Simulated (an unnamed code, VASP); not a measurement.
# Cross-check of GaP between VASP and the unnamed code

Aim: how closely do two programs agree when they are given the same cell, functional and k mesh?

Program: the unnamed code. Level of theory: plane waves, with VASP 6.6.1 beside it; single point at PBEsol. Results are calculated unless marked as measured.

## 1. Set-up

Symmetry: F-43m, No. 216, cubic system. Conventional cell: a = 5.451 Å, b = 5.451 Å, c = 5.451 Å, α = 90.00°, β = 90.00°, γ = 90.00°. Ga has 4 P at 2.36 Å nearest. Nearest to P lie 4 Ga at 2.36 Å. Farther neighbours are not listed.

Structure file:

```cif
data_structure
_symmetry_space_group_name_H-M 'P 1'
_symmetry_Int_Tables_number 1
_cell_length_a 3.8541
_cell_length_b 3.8541
_cell_length_c 3.8541
_cell_angle_alpha 60.000
_cell_angle_beta 60.000
_cell_angle_gamma 60.000
_cell_volume 40.48
loop_
_atom_site_label
_atom_site_type_symbol
_atom_site_fract_x
_atom_site_fract_y
_atom_site_fract_z
_atom_site_occupancy
Ga1 Ga 0.00000 0.00000 0.00000 1
P2 P 0.75000 0.75000 0.75000 1
```

## 2. VASP: single point, PBEsol

With cell and atoms fixed, the geometry can't cause a difference; cores, projectors, grids and the points listed under the comparison can.

Lines of VASP's logs that name or quote its potential files are left out.

Input file INCAR:

```
SYSTEM = GaP
PREC = Accurate
ENCUT = 400
EDIFF = 1E-05
NELM = 100
ISMEAR = 0
SIGMA = 0.05
LREAL = .FALSE.
ALGO = Normal
GGA = PS
NBANDS = 15
LORBIT = 11
LWAVE = .FALSE.
LCHARG = .FALSE.
KPAR = 4
```

Input file POSCAR:

```
GaP
1.0
    0.0000000000      2.7252500000      2.7252500000
    2.7252500000      0.0000000000      2.7252500000
    2.7252500000      2.7252500000      0.0000000000
Ga P
1 1
Direct
    0.0000000000      0.0000000000      0.0000000000
    0.7500000000      0.7500000000      0.7500000000
```

Input file KPOINTS:

```
Automatic mesh
0
Gamma
10 10 10
0 0 0
```

Potentials, in the order of the species: Ga_d and P (PBE family, release 64).

The run is started by

```sh
$ mpirun -np 4 vasp_std
```

Numbers of over 12 decimals in the logs are rounded to 6 here.

What it wrote:

```text
[banner, memory and clock lines left out]
running    4 mpi-ranks, on    1 nodes
 distrk:  each k-point on    1 cores,    4 groups
 distr:  one band on    1 cores,    1 groups

 POSCAR found type information on POSCAR GaP
 POSCAR found :  2 types and       2 ions
|                                                                             |
|               ----> ADVICE to this user running VASP <----                  |
|                                                                             |
|     You enforced a specific xc type in the INCAR file but a different       |
|     [... a line on the potential file left out ...]
|     I HOPE YOU KNOW WHAT YOU ARE DOING!                                     |
|                                                                             |

 LDA part: xc-table for (Slater+PW92), standard interpolation
 POSCAR, INCAR and KPOINTS ok, starting setup
 FFT: planning ... GRIDC
 FFT: planning ... GRID_SOFT
 FFT: planning ... GRID
 WAVECAR not read
 entering main loop
       N       E                     dE             d eps       ncg     rms          rms(c)
DAV:   1     0.709750527728E+02    0.70975E+02   -0.80201E+03  1474   0.149E+03
DAV:   2    -0.482761268276E+01   -0.75803E+02   -0.72452E+02  1578   0.280E+02
DAV:   3    -0.101213929384E+02   -0.52938E+01   -0.52779E+01  1753   0.632E+01
DAV:   4    -0.102036712589E+02   -0.82278E-01   -0.82259E-01  1791   0.850E+00
DAV:   5    -0.102053073336E+02   -0.16361E-02   -0.16360E-02  1834   0.101E+00    0.411E+00
DAV:   6    -0.996276101803E+01    0.24255E+00   -0.37187E-01  2192   0.120E+01    0.261E+00
DAV:   7    -0.992487965391E+01    0.37881E-01   -0.82349E-02  1903   0.229E+00    0.984E-01
DAV:   8    -0.992204344332E+01    0.28362E-02   -0.12274E-02  1753   0.134E+00    0.168E-01
DAV:   9    -0.992219956352E+01   -0.15612E-03   -0.10309E-03  2093   0.447E-01    0.638E-02
DAV:  10    -0.992222203574E+01   -0.22472E-04   -0.55062E-05  1865   0.792E-02    0.264E-02
DAV:  11    -0.992224830965E+01   -0.26274E-04   -0.27079E-05  1634   0.529E-02    0.531E-03
DAV:  12    -0.992224828050E+01    0.29156E-07   -0.89327E-07   901   0.108E-02
   1 F= -.99222483E+01 E0= -.99222483E+01  d E =-.230476E-12
```

OUTCAR, selected parts (step 2):

```text
ion  position               nearest neighbor table
   1  0.000  0.000  0.000-   2 2.36   2 2.36   2 2.36   2 2.36
   2  0.750  0.750  0.750-   1 2.36   1 2.36   1 2.36   1 2.36

  LATTYP: Found a face centered cubic cell.
 ALAT       =     5.4505000000

 Subroutine GETGRP returns: Found 24 space group operations
 (whereof 24 operations were pure point group operations)

The static configuration has the point symmetry T_d .

 Found     47 irreducible k-points:

   k-points           NKPTS =     47   k-points in BZ     NKDIM =     47   number of bands    NBANDS=     15

   dimension x,y,z NGX =    28 NGY =   28 NGZ =   28
   dimension x,y,z NGXF=    56 NGYF=   56 NGZF=   56

   ENCUT  =  400.0 eV  29.40 Ry    5.42 a.u.   6.29  6.29  6.29*2*pi/ulx,y,z

   NELECT =      18.0000    total number of electrons

 k-points in reciprocal lattice and weights: Automatic mesh
   0.00000000  0.00000000  0.00000000       0.001
   0.10000000  0.00000000  0.00000000       0.008
   0.20000000  0.00000000  0.00000000       0.008
   0.30000000  0.00000000  0.00000000       0.008
   0.40000000  0.00000000  0.00000000       0.008
   0.50000000  0.00000000  0.00000000       0.004
   0.10000000  0.10000000  0.00000000       0.006
   0.20000000  0.10000000  0.00000000       0.024
   0.30000000  0.10000000  0.00000000       0.024
[...]
-0.30000000  0.40000000  0.20000000       0.024
  -0.30000000  0.50000000  0.20000000       0.012

 average (electrostatic) potential at core
       1 -65.1931       2 -83.4008

 E-fermi :   4.7883

 k-point     1 :       0.0000    0.0000    0.0000
  band No.  band energies     occupation
    ...
      5      -9.8692      2.00000
      6      -7.9573      2.00000
      7       4.5663      2.00000
      8       4.5663      2.00000
      9       4.5663      2.00000
     10       6.3169      0.00000
     11       8.3942      0.00000
     12       8.3942      0.00000
     13       8.3942      0.00000
     14      13.1330      0.00000
    ...

 k-point     2 :       0.1000    0.0000    0.0000
  band No.  band energies     occupation
    ...
      5      -9.8694      2.00000
      6      -7.8262      2.00000
      7       3.3612      2.00000
      8       4.4092      2.00000
      9       4.4092      2.00000
     10       6.8978      0.00000
     11       8.6341      0.00000
     12       8.6341      0.00000
     13       8.7099      0.00000
     14      13.7713      0.00000
    ...

 k-point     3 :       0.2000    0.0000    0.0000
  band No.  band energies     occupation
    ...
      5      -9.8690      2.00000
      6      -7.4463      2.00000
      7       1.5406      2.00000
      8       4.0701      2.00000
      9       4.0701      2.00000
     10       6.8142      0.00000
     11       9.0958      0.00000
     12       9.0958      0.00000
     13      10.0273      0.00000
     14      13.4053      0.00000
    ...

  Total       -0.2177160     -0.2177160     -0.2177160      0.0000000      0.0000000      0.0000000
  in kB       -8.6169166     -8.6169166     -8.6169166      0.0000000      0.0000000      0.0000000
  external PRESSURE =      -8.6169166 kB  Pullay stress =       0.0000000 kB

  energy-cutoff  :      400.00
  volume of cell :       40.48
      direct lattice vectors                 reciprocal lattice vectors
     0.000000000  2.725250000  2.725250000    -0.183469406  0.183469406  0.183469406
     2.725250000  0.000000000  2.725250000     0.183469406 -0.183469406  0.183469406
     2.725250000  2.725250000  0.000000000     0.183469406  0.183469406 -0.183469406

 POSITION                                       TOTAL-FORCE (eV/Angst)
 -----------------------------------------------------------------------------------
      0.00000      0.00000      0.00000        -0.000000     -0.000000      0.000000
      4.08788      4.08788      4.08788         0.000000      0.000000     -0.000000
 -----------------------------------------------------------------------------------
    total drift:                               -0.000001     -0.000001     -0.000001

  FREE ENERGIE OF THE ION-ELECTRON SYSTEM (eV)
  ---------------------------------------------------
  free  energy   TOTEN  =        -9.9222482805 eV

  energy  without entropy=       -9.9222482805  energy(sigma->0) =       -9.92224828

 total charge
# of ion       s       p       d       tot
------------------------------------------
    1        0.865   0.854  10.012  11.731
    2        1.018   1.506   0.000   2.525
--------------------------------------------------
tot          1.883   2.360  10.012  14.255

[... 3 further parts left out ...]
```

The run ends at a pressure of -0.86 GPa.

## 3. The unnamed code: single point, PBEsol

The unnamed code runs on its default PAW (the set named soft_2) files.

The same cell, functional, mesh and smearing now go to the unnamed code, which takes its cutoff from its data sets.

Input file input.yaml:

```yaml
crystal:
  lattice:
    - [0.0, 2.72525, 2.72525]
    - [2.72525, 0.0, 2.72525]
    - [2.72525, 2.72525, 0.0]
  atoms:
    - { symbol: Ga, position: [0.0, 0.0, 0.0] }
    - { symbol: P, position: [0.75, 0.75, 0.75] }
hamiltonian:
  xc: pbesol
  pseudopotentials: { kind: paw }
kpoints:
  mp_grid: { grid: [10, 10, 10] }
scf:
  occupations: { method: gaussian, width: 0.05 }
  n_extra_bands: 4
output:
  forces: true
  stress: true
  eigenvalues: true
  write_density: true
  write_potential: true
  elf: true
  volumetric_format: npy
```

The run is started by

```sh
$ dft run input.yaml --threads 2 --pin off --max-ram 4608MiB --backend cpu --events-out ev --progress --plain --runs-dir out
```

What it wrote:

```text
scf.n_extra_bands = 4 over 9 filled bands (N_el = 18.0): the run solves 13 bands
Engine: dft, x86_64-unknown-linux-gnu
Pseudopotentials: kind: paw
Pseudopotential: Ga, paw, valence charge 13, recommended cutoff 420 eV (normal), Ga.paw
Pseudopotential: P, paw, valence charge 5, recommended cutoff 420 eV (normal), P.paw
Functional definition: PBEsol
  exchange = pbesol_x
  correlation = pbesol_c
Crystal: 2 atoms, lattice volume = 40.481 Å³
Basis set: ecut = 420 eV, 749 PW (Γ), exchange–correlation on 54×54×54 points (8 copies of the dense FFT grid, shifted against one another)
Bands: 13, of which v1, the nominal top of the filled ones, is band 9 counted from 1 (8 counted from 0)
Symmetry: 24 space group operations
Space group: F-43m (ITA 216), of the structure as read, at distance tolerance 3.4e-5 Å
k-points: 47 of 1000 (time reversal used)
Non-local potential: Ga, projectors of the file, l = 0: 2, l = 1: 2, l = 2: 3, l = 3: 1
Non-local potential: P, projectors of the file, l = 0: 2, l = 1: 2, l = 2: 2
PAW form: soft (Blöchl's): semilocal exchange-correlation on the pseudo side does not see the compensation charge
PAW frozen core: Ga, regenerated for the run's functional, and the local potential with it (the file was generated under x = pbe(κ = 0.804, μ = 0.219515), c = pbe(β = 0.066725))
PAW frozen core: P, regenerated for the run's functional, and the local potential with it (the file was generated under x = pbe(κ = 0.804, μ = 0.219515), c = pbe(β = 0.066725))
PAW one-centre angular grid: Ga, 590 points (default); XC on 64 Gauss nodes
PAW one-centre angular grid: P, 110 points (default); XC on 64 Gauss nodes
Initial density: superposition of atomic densities (neutral atoms: chi_scale 0, normalization atom), corrected by the library's trained network
Initial wavefunctions: pseudopotential atomic-orbital guess
Functional: x = pbesol(κ = 0.804, μ = 0.123457), c = pbesol(β = 0.046)
SCF iter   1: F=—  HF=-4484.061701 eV  |F-HF|=—  |Δ(HF+E_count)|=         —  Δρ=4.52e-3  dr2=1.35e-2  ethr=1.77e-3  ⟨swp⟩=6.3  Hψ=4050  notcnv=0
preconditioner: auto → none  [insulator: Δε(μ)=1.422 eV  Ē_g=15.433 eV  σ=0.050 eV  W_gap=1.00  n_scr=14 (ndim 8)  ℏωp=24.8 eV  f_vac=0.011  D(μ)=0.00/eV (n_scr^D=0)  ε∞_Penn≈3.6]
SCF iter   2: F=—  HF=-4484.056711 eV  |F-HF|=—  |Δ(HF+E_count)|=   4.99e-3  Δρ=1.73e-3  dr2=9.71e-4  ethr=7.49e-5  ⟨swp⟩=2.1  Hψ=1318  notcnv=0
SCF iter   3: F=—  HF=-4484.056548 eV  |F-HF|=—  |Δ(HF+E_count)|=   1.63e-4  Δρ=5.13e-4  dr2=1.21e-4  ethr=5.39e-6  ⟨swp⟩=2.0  Hψ=1044  notcnv=0
SCF iter   4: F=—  HF=-4484.056521 eV  |F-HF|=—  |Δ(HF+E_count)|=   2.74e-5  Δρ=2.54e-4  dr2=1.81e-5  ethr=6.70e-7  ⟨swp⟩=2.0  Hψ=1034  notcnv=0
SCF iter   5: F=—  HF=-4484.056530 eV  |F-HF|=—  |Δ(HF+E_count)|=   9.84e-6  Δρ=3.83e-5  dr2=3.22e-7  ethr=1.00e-7  ⟨swp⟩=2.0  Hψ=764  notcnv=0
SCF iter   6: F=-4484.056531 eV  HF=-4484.056531 eV  |F-HF|=1.34e-8  |Δ(HF+E_count)|=   3.55e-7  Δρ=7.94e-6  dr2=1.43e-8  ethr=5.56e-10  ⟨swp⟩=11.1  Hψ=4667  notcnv=0
SCF 1 converged in 6 iterations: F = -4484.056531 eV  dr2 = 1.43e-8
  greatest PAW one-centre occupation: 0.994 electrons in one spin orbital (limit 2), on the Ga atom at site 0 (counted from 0), in its partial waves of l = 2
SCF converged after 6 iterations
Free energy (F): -4484.056531 eV
Harris-Foulkes:  -4484.056531 eV  (|F-HF|=1.34e-8)
Internal energy: -4484.056531 eV  (E = F + TS)
E sigma→0 (E₀):  -4484.056531 eV
Fermi energy:    7.733736 eV
--- Per-component energies (eV) ---
  E_band       = -60.322279
  E_kinetic    = 186.075313
  E_local      = -2201.746347  (includes V_loc(G=0)·N_el)
  E_nonlocal   = 460.085662
  E_hartree    = 1016.580211
  E_xc         = -129.648566
  E_vxc        = -118.981439  (∫ρ·V_xc dr)
  E_paw        = -2503.666827  (= ΣΔE_a)
  E_vpaw       = -418.911887  (= ΣTr[D̂ρ^β])
  E_aug_tail   = -0.000107  (compensation charges beyond the density's cutoff)
  E_ewald      = -1312.644944
  E_core_change = 0.909074  (= ΣΔE_core)
  E_smearing   = -0.000000  (= −TS)
  E_closure    = -0.000000  (closes the sum)
  Σ components = -4484.056531   (vs F -4484.056531, Δ=0.00e0)
--- Forces (eV/Å), atoms counted from 1 ---
  atom   1  Ga    -0.00000000     0.00000000     0.00000000
  atom   2  P      0.00000000    -0.00000000    -0.00000000
  max |Σ_I F_I| component: 9.25e-17 eV/Å
--- Stress (GPa, compression-positive) ---
       -0.553573       0.000000      -0.000000
       -0.000000      -0.553573       0.000000
       -0.000000       0.000000      -0.553573
  P = ⅓ Tr σ = -0.5536 GPa (-5.536 kbar)
--- Band table (eV; the first three rows and the last of 47) ---
  k-point 0: bands = [... 5 lower, -5.5262, 6.9937, 6.9937, 6.9937, 8.7378, 10.8125, 10.8125, 10.8125]
  k-point 1: bands = [... 5 lower, -5.3954, 5.7882, 6.8366, 6.8366, 9.3197, 11.0516, 11.0516, 11.1280]
  k-point 2: bands = [... 5 lower, -5.0162, 3.9685, 6.4977, 6.4977, 9.2371, 11.5116, 11.5116, 12.4442]
  k-point 46: bands = [... 5 lower, -2.4442, 0.3781, 3.4439, 3.5789, 10.9718, 11.1773, 13.7102, 13.7229]
```

Elapsed: 1.4 s, on 2 threads of Intel Xeon Platinum 8375C at 2.90GHz (Ice Lake), shared host; peak memory 0.4 GiB.

Reading the cycles: dr2 is the Hartree energy of the density residual (eV), the measure of convergence; HF is the Harris–Foulkes estimate of the energy, which meets the free energy F at convergence.

The run ends at a pressure of -0.55 GPa.

## 4. Side by side

Known differences besides the potentials themselves: the cutoff is 420 eV in the unnamed code and 400 eV in VASP; the unnamed code makes its cores anew for this functional, VASP keeps those of its PBE data sets; VASP leaves aspherical gradient terms in its spheres out (LASPH is not set), the unnamed code keeps them. Total energies have different zeros and are not compared.

Both answers:

```csv
quantity,unnamed code,VASP,difference
pressure (GPa),-0.55,-0.86,+0.31
gap on the k mesh (eV),1.481,1.483,-0.002
```

A gap on the mesh is an upper bound, since the band edges may lie between its points.

## 5. Summary of results

```json
{"difference in gap on the k mesh (single point, PBEsol)": "-0.0019 eV"}
```

What this shows: The difference in gap on the k mesh is -0.0019 eV (single point, PBEsol), within the 0.08 eV picked in this series as the mark of a large difference. 1 further run of this series is not shown here. How closely two codes agree says nothing of how well the functional describes the real material.

[Lines on the potential files, build, host, timing and source positions are cut from VASP's logs without a mark.]

[Logs are printed without paths, hosts, clocks, repeated set-up lines and the standing remarks that a program may print on its own settings, such as how far it seeks lower states.]

[Hosts, paths, dates, database ids (printed as entryN), source tags and the programs' standing remarks are cut or masked in the printed files.]
